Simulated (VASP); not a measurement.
# Ti3NbAl2 (Cm) in VASP: single point with PBEsol

Aim: the single point of Ti3NbAl2 with PBEsol.

All numbers are computed with VASP 6.6.1; they aren't measurements. Logs are shortened: lines on timing, memory, paths and dates and some standing lists are left out, and cuts for length are marked.

### 1 The cell of the first run

The structure is monoclinic, space group Cm (No. 8). Conventional cell: a = 7.941 Å, b = 4.585 Å, c = 5.468 Å, α = 90.00°, β = 90.00°, γ = 90.00°. Ti (site symmetry m) has 5 Al at 2.66 to 2.76 Å and 3 Nb at 2.93 Å and 3 Ti at 3.04 Å within 3.5 Å. Ti (site symmetry m) has 5 Al at 2.63 to 2.76 Å and 3 Nb at 2.88 to 2.95 Å and 3 Ti at 2.99 to 3.06 Å within 3.5 Å. Within 3.6 Å of Ti (site symmetry m) lie 2 Nb at 2.73 Å and 6 Al at 2.94 Å and 6 Ti at 2.99 to 3.06 Å. Within 3.5 Å of Al (site symmetry m) lie 8 Ti at 2.63 to 2.94 Å and 3 Nb at 3.02 Å. Within 3.5 Å of Al (site symmetry m) lie 8 Ti at 2.66 to 2.94 Å and 3 Nb at 3.02 Å. Within 3.6 Å of Nb (site symmetry m) lie 8 Ti at 2.73 to 2.95 Å and 6 Al at 3.02 Å.

### 2 Single point, PBEsol

File INCAR:

```
SYSTEM = Ti3NbAl2
ALGO = Normal
EDIFF = 1E-7
ENCUT = 520
GGA = PS
ISIF = 2
ISMEAR = -1
LASPH = .True.
LCHARG = .False.
LREAL = .False.
LWAVE = .False.
NBANDS = 36
NELM = 80
PREC = Accurate
SIGMA = 0.15
```

File KPOINTS:

```
k-points
0
Gamma
  7 7 5
  0 0 0
```

File POSCAR:

```
Ti3NbAl2
1.0
    4.5845400000      0.0000000000      0.0000000000
   -2.2922700000      3.9703300000      0.0000000000
    0.0000000000      0.0000000000      5.4675600000
Ti Al Nb
3 2 1
Direct
    0.3333333333      0.6666666667      0.7283000000
    0.6729633725      0.3459267450      0.2717000000
    0.0000000000      0.0000000000      0.0000000000
    0.3333333333      0.6666666667      0.2335100000
    0.6666666667      0.3333333333      0.7664900000
    0.0000000000      0.0000000000      0.5000000000
```

Potentials or basis: VASP PAW PBE potentials, release 64 (Ti_sv, Al, Nb_sv).

Run with:

```bash
> cat potpaw_PBE.64/Ti_sv/POTCAR potpaw_PBE.64/Al/POTCAR potpaw_PBE.64/Nb_sv/POTCAR > POTCAR
> mpirun -np 1 vasp_std > vasp.out
```

OUTCAR:

```text
SYSTEM = Ti3NbAl2
   EDIFF = 1E-7
   ENCUT = 520
   GGA = PS
   ISIF = 2
   ISMEAR = -1
   LASPH = .True.
   LREAL = .False.
   NELM = 80
   PREC = Accurate

 ion  position               nearest neighbor table
   1  0.333  0.667  0.728-   5 2.66   5 2.66   5 2.66   4 2.71   4 2.76   6 2.93   6 2.93   6 2.93

   2  0.673  0.346  0.272-   4 2.63   4 2.63   4 2.70   5 2.71   5 2.76   6 2.88   6 2.95   6 2.95

   3  0.000  0.000  0.000-   6 2.73   6 2.73   4 2.94   5 2.94   5 2.94   4 2.94   5 2.94   4 2.94

   4  0.333  0.667  0.234-   2 2.63   2 2.63   2 2.70   1 2.71   1 2.76   3 2.94   3 2.94   3 2.94
                             6 3.02   6 3.02   6 3.02
   5  0.667  0.333  0.766-   1 2.66   1 2.66   1 2.66   2 2.71   2 2.76   3 2.94   3 2.94   3 2.94
                             6 3.02   6 3.02   6 3.02
   6  0.000  0.000  0.500-   3 2.73   3 2.73   2 2.88   1 2.93   1 2.93   1 2.93   2 2.95   2 2.95
                             5 3.02   4 3.02   5 3.02   4 3.02   4 3.02   5 3.02

  LATTYP: Found a hexagonal cell.
 ALAT       =     4.5845400000
 C/A-ratio  =     1.1926082006

  Lattice vectors:

 A1 = (   4.5845400000,   0.0000000000,   0.0000000000)
 A2 = (  -2.2922700000,   3.9703300000,   0.0000000000)
 A3 = (   0.0000000000,   0.0000000000,   5.4675600000)

Analysis of symmetry for initial positions (statically):
=====================================================================
 Subroutine PRICEL returns:
 Original cell was already a primitive cell.

 Routine SETGRP: Setting up the symmetry group for a
 hexagonal supercell.

 Subroutine GETGRP returns: Found  2 space group operations
 (whereof  2 operations were pure point group operations)
 out of a pool of 24 trial point group operations.

The static configuration has the point symmetry C_1h.

Analysis of symmetry for dynamics (positions and initial velocities):
=====================================================================
 Subroutine PRICEL returns:
 Original cell was already a primitive cell.

 Routine SETGRP: Setting up the symmetry group for a
 hexagonal supercell.

 Subroutine GETGRP returns: Found  2 space group operations
 (whereof  2 operations were pure point group operations)
 out of a pool of 24 trial point group operations.

The dynamic configuration has the point symmetry C_1h.

 Subroutine INISYM returns: Found  2 space group operations
 (whereof  2 operations are pure point group operations),
 and found     1 'primitive' translations

----------------------------------------------------------------------------------------

                                     Primitive cell

  volume of cell :      99.5213

  direct lattice vectors                    reciprocal lattice vectors
     4.584540000  0.000000000  0.000000000     0.218124392  0.125934116  0.000000000
    -2.292270000  3.970330000  0.000000000     0.000000000  0.251868233  0.000000000
     0.000000000  0.000000000  5.467560000     0.000000000  0.000000000  0.182896941

  length of vectors
     4.584540000  4.584541641  5.467560000     0.251868323  0.251868233  0.182896941

  position of ions in fractional coordinates (direct lattice)
     0.333333333  0.666666667  0.728300000
     0.672963372  0.345926745  0.271700000
     0.000000000  0.000000000  0.000000000
     0.333333333  0.666666667  0.233510000
     0.666666667  0.333333333  0.766490000
     0.000000000  0.000000000  0.500000000

  ion indices of the primitive-cell ions
   primitive index   ion index
                 1           1
                 2           2
                 3           3
                 4           4
                 5           5
                 6           6

----------------------------------------------------------------------------------------

 KPOINTS: k-points

Automatic generation of k-mesh.
 Grid dimensions read from file:
 generate k-points for:    7    7    5

 Generating k-lattice:

  Cartesian coordinates                     Fractional coordinates (reciprocal lattice)
     0.031160627  0.017990588  0.000000000     0.142857143  0.000000000  0.000000000
     0.000000000  0.035981176  0.000000000     0.000000000  0.142857143  0.000000000
     0.000000000  0.000000000  0.036579388     0.000000000  0.000000000  0.200000000

  Length of vectors
     0.035981189  0.035981176  0.036579388

  Shift w.r.t. Gamma in fractional coordinates (k-lattice)
     0.000000000  0.000000000  0.000000000

 Subroutine IBZKPT returns following result:
 ===========================================

 Found     72 irreducible k-points:

 Following reciprocal coordinates:
            Coordinates               Weight
  0.000000  0.000000  0.000000      1.000000
  0.142857  0.000000  0.000000      4.000000
  0.000000  0.142857  0.000000      2.000000
  0.285714 -0.000000  0.000000      4.000000
  0.000000  0.285714  0.000000      2.000000
  0.428571  0.000000  0.000000      4.000000
[... 16 lines left out ...]
  0.000000  0.285714  0.200000      2.000000
 -0.285714  0.000000  0.200000      4.000000
 [... further k-points ...]
   k-points           NKPTS =     72   k-points in BZ     NKDIM =     72   number of bands    NBANDS=     36
   number of dos      NEDOS =    301   number of ions     NIONS =      6
   total plane-waves  NPLWV =  54432
   dimension x,y,z NGX =    36 NGY =   36 NGZ =   42
   dimension x,y,z NGXF=    72 NGYF=   72 NGZF=   84
   ions per type =               3   2   1
   NGX,Y,Z   is equivalent  to a cutoff of  13.05, 13.05, 12.77 a.u.
   NGXF,Y,Z  is equivalent  to a cutoff of  26.11, 26.11, 25.54 a.u.
 SYSTEM =  Ti3NbAl2
   PREC   = accura    normal or accurate (medium, high low for compatibility)
   ISTART =      0    job   : 0-new  1-cont  2-samecut
   ICHARG =      2    charge: 1-file 2-atom 10-const
   ISPIN  =      1    spin polarized calculation?
   LNONCOLLINEAR =      F non collinear calculations
   LSORBIT =      F    spin-orbit coupling
   LASPH  =      T    aspherical Exc in radial PAW
   ENCUT  =  520.0 eV  38.22 Ry    6.18 a.u.   8.52  8.52 10.17*2*pi/ulx,y,z
   NELM   =     80;   NELMIN=  2; NELMDL= -5     # of ELM steps
   EDIFF  = 0.1E-06   stopping-criterion for ELM
   LREAL  =      F    real-space projection
   EDIFFG = 0.1E-05   stopping-criterion for IOM
   NSW    =      0    number of steps for IOM
   IBRION =     -1    ionic relax: 0-MD 1-quasi-New 2-CG
   NFREE  =      0    steps in history (QN), initial steepest desc. (CG)
   ISIF   =      2    stress and relaxation
   ISYM   =      2    0-nonsym 1-usesym 2-fastsym
   POTIM  = 0.5000    time-step for ionic-motion
   TEBEG  =    0.0;   TEEND  =   0.0 temperature during run
   PSTRESS=    0.0 pullay stress
   NELECT =      55.0000    total number of electrons
   NUPDOWN=      -1.0000    fix difference up-down
   EMIN   =  10.00;   EMAX   =-10.00  energy-range for DOS
   EFERMI =   0.00;   METHOD = LEGACY
   ISMEAR =    -1;   SIGMA  =   0.15  broadening in eV -4-tet -1-fermi 0-gaus
   EFERMI_NEDOS =   21; number of points for ismear=-14 and -15
   IALGO  =     38    algorithm
   IMIX   =      4    mixing-type and parameters
     AMIX     =   0.40;   BMIX     =  1.00
     AMIX_MAG =   1.60;   BMIX_MAG =  1.00
  volume/ion in A,a.u.               =      16.59       111.93
  Fermi-wavevector in a.u.,A,eV,Ry     =   1.343457  2.538765 24.556836  1.804877
  Thomas-Fermi vector in A             =   2.471529
   LORBIT       =      0    0 simple, 1 ext, 2 COOP (PROOUT), +10 PAW based schemes
   GGA     = PS    functional components
   LHFCALC =     F    Hartree Fock is set to
   AEXX    =    0.0000 exact exchange contribution
   IVDW    =     0    specifies the selected vdW correction
   LEPSILON=     F    determine dielectric tensor
   LRPA    =     F    only Hartree local field effects (RPA)
 non-spin polarized calculation
  energy-cutoff  :      520.00
  volume of cell :       99.52
 maximum number of plane-waves:      2702
 NGX is ok and might be reduce to    36
   NGX = 17   NGY = 17   NGZ = 21

 number of electron      54.9999994 magnetization

 Free energy of the ion-electron system (eV)
  ---------------------------------------------------
  ext. energy  EPLUGINS =         0.00000000
  ---------------------------------------------------
  free energy    TOTEN  =       -46.26907461 eV

  energy without entropy =      -45.88410130  energy(sigma->0) =      -46.07658795

 E-fermi :   8.6456     XC(G=0): -11.5333

 val. band max:        8.6374142325   @ k =  -0.1429   0.4286   0.4000
 cond. band min:       8.6568326692   @ k =  -0.1429   0.4286   0.2000
 fundamental gap:      0.0194184366
 Fermi energy:         8.6455583470

 k-point     1 :       0.0000    0.0000    0.0000
  band No.  band energies     occupation
      1     -47.7098      2.00000
      2     -47.6772      2.00000
      3     -47.6529      2.00000
      4     -45.4830      2.00000
      5     -24.1472      2.00000
      6     -24.1363      2.00000
[... 28 lines left out ...]
     35      11.6425      0.00000
     36      11.6725      0.00000

 k-point     2 :       0.1429    0.0000    0.0000
  band No.  band energies     occupation
      1     -47.7071      2.00000
      2     -47.6774      2.00000
      3     -47.6551      2.00000
      4     -45.4833      2.00000
      5     -24.1623      2.00000
      6     -24.1504      2.00000
[... 28 lines left out ...]
     35      11.4654      0.00000
     36      11.5095      0.00000

 k-point     3 :       0.0000    0.1429    0.0000
  band No.  band energies     occupation
      1     -47.7070      2.00000
      2     -47.6774      2.00000
      3     -47.6553      2.00000
      4     -45.4833      2.00000
      5     -24.1668      2.00000
      6     -24.1438      2.00000
[... 28 lines left out ...]
     35      11.4410      0.00000
     36      11.5173      0.00000
[... 742 lines left out ...]
 k-point    23 :       0.0000    0.2857    0.2000
  band No.  band energies     occupation
      1     -47.6982      2.00000
      2     -47.6792      2.00000
      3     -47.6611      2.00000
      4     -45.4846      2.00000
      5     -24.1852      2.00000
      6     -24.1564      2.00000
[... 28 lines left out ...]
     35      11.0925      0.00000
     36      11.3758      0.00000

 k-point    24 :      -0.2857    0.0000    0.2000
  band No.  band energies     occupation
      1     -47.6988      2.00000
      2     -47.6794      2.00000
      3     -47.6603      2.00000
      4     -45.4846      2.00000
      5     -24.1814      2.00000
      6     -24.1614      2.00000
[... 28 lines left out ...]
     35      11.1090      0.00000
     36      11.3732      0.00000

 [... further k-points ...]
[... 5 lines left out ...]
  --------------------------------------------------------------------------------------
  -------------------------------------------------------------------------------------
  Total       -1.4412318     -2.0729073     -1.5659547      0.0000000     -0.0220843      0.0000000
  in kB      -23.2021645    -33.3714081    -25.2100587      0.0000000     -0.3555322      0.0000000
  external PRESSURE =     -27.2612104 kB  Pullay stress =       0.0000000 kB

 VOLUME and BASIS-vectors are now :
 -----------------------------------------------------------------------------
  energy-cutoff  :      520.00
  volume of cell :       99.52
      direct lattice vectors                 reciprocal lattice vectors
     4.584540000  0.000000000  0.000000000     0.218124392  0.125934116  0.000000000
    -2.292270000  3.970330000  0.000000000     0.000000000  0.251868233  0.000000000
     0.000000000  0.000000000  5.467560000     0.000000000  0.000000000  0.182896941

 POSITION                                       TOTAL-FORCE (eV/Angst)
 -----------------------------------------------------------------------------------
     -0.00000      2.64689      3.98202         0.000000      0.022351     -0.063706
      2.29227      1.37344      1.48554        -0.000000     -0.360948      0.065135
      0.00000      0.00000      0.00000         0.000000      0.050057     -0.004346
     -0.00000      2.64689      1.27673         0.000000      0.253151      0.015899
      2.29227      1.32344      4.19083         0.000000     -0.000828     -0.017781
      0.00000      0.00000      2.73378         0.000000      0.036218      0.004799
 -----------------------------------------------------------------------------------
    total drift:                                0.000000     -0.000049      0.000061

  FREE ENERGIE OF THE ION-ELECTRON SYSTEM (eV)
  ---------------------------------------------------
  free  energy   TOTEN  =       -46.2690746089 eV

  energy  without entropy=      -45.8841013001  energy(sigma->0) =      -46.07658795
```

It took 8.4 min on 1 thread of AMD EPYC 7R43 (Zen 3), shared host; peak memory 0.34 GiB.

What came out:

* Free energy: -46.2691 eV
* Pressure: -2.7 GPa
* Largest force: 0.367 eV/Å

Forces in eV/Å, atoms in the order of the input:
```
Ti   0.000  0.022 -0.064
Ti   0.000 -0.361  0.065
Ti   0.000  0.050 -0.004
Al   0.000  0.253  0.016
Al   0.000 -0.001 -0.018
Nb   0.000  0.036  0.005
```

Caveat: the PAW data sets were made with another functional, which shifts forces and pressure a little.
